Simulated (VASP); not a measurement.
# YN: restarted molecular dynamics, by restart from

YN, Fm-3m (no. 225), 8 atoms in the cell. PBE, molecular dynamics; PAW potentials Y_sv, N (PBE set).

| Restart from | Temperature at the end (K) | The same without a restart (K) | Potential energy at the end (eV/atom) | The same without a restart (eV/atom) | Change of the conserved energy from the last step before the restart to the first after it (meV/atom) | Time (s) |
|---|---|---|---|---|---|---|
| CONTCAR with velocities, WAVECAR read | 460.0 | 460.0 | -9.09361 | -9.09362 | -0.010 | 480 |
| CONTCAR with velocities, no WAVECAR | 460.0 | 460.0 | -9.09360 | -9.09362 | -0.010 | 472 |

Limits: 60 fs of 8 atoms are too short for converged averages; the cell is only 4.9 Å across, so each atom moves in step with near copies of itself.

## Input of the first row

INCAR.step1:
```
SYSTEM = YN
GGA = PE ; PREC = Normal
ENCUT = 400 ; EDIFF = 1E-6
NELMIN = 4 ; NELM = 60
ALGO = Normal ; LREAL = Auto
LASPH = .TRUE. ; ISMEAR = 0
SIGMA = 0.05 ; ISYM = 0
LWAVE = .TRUE. ; LCHARG = .FALSE.
IBRION = 0 ; NSW = 30
POTIM = 1.0 ; TEBEG = 1600
ISIF = 2 ; RANDOM_SEED = 728071 0 0
MDALGO = 2 ; SMASS = -3
KPAR = 2
```

INCAR.step2, as INCAR.step1 but for:
```
- LWAVE = .TRUE.
+ LWAVE = .FALSE.
```

KPOINTS:
```
k-points
0
Monkhorst-Pack
  2 2 2
```

POSCAR.step1:
```
YN
1.0
    4.8770000000      0.0000000000      0.0000000000
    0.0000000000      4.8770000000      0.0000000000
    0.0000000000      0.0000000000      4.8770000000
Y N
4 4
Direct
    0.0000000000      0.0000000000      0.0000000000
    0.0000000000      0.5000000000      0.5000000000
    0.5000000000      0.0000000000      0.5000000000
    0.5000000000      0.5000000000      0.0000000000
    0.5000000000      0.0000000000      0.0000000000
    0.5000000000      0.5000000000      0.5000000000
    0.0000000000      0.0000000000      0.5000000000
    0.0000000000      0.5000000000      0.0000000000
```

Commands (each step's output is kept before the next begins):
```
cat potpaw_PBE.64/Y_sv/POTCAR potpaw_PBE.64/N/POTCAR > POTCAR
cp INCAR.step1 INCAR
cp POSCAR.step1 POSCAR
mpirun -np 2 vasp_std > vasp.out
cp CONTCAR POSCAR
cp INCAR.step2 INCAR
mpirun -np 2 vasp_std > vasp.out
```

Changes of the last row against the first:
```
(step 1)
- LWAVE = True
+ LWAVE = False
```

VASP 6.6.1 took 480 s on 2 cores (Intel Xeon Platinum 8488C (Sapphire Rapids)), a shared host.
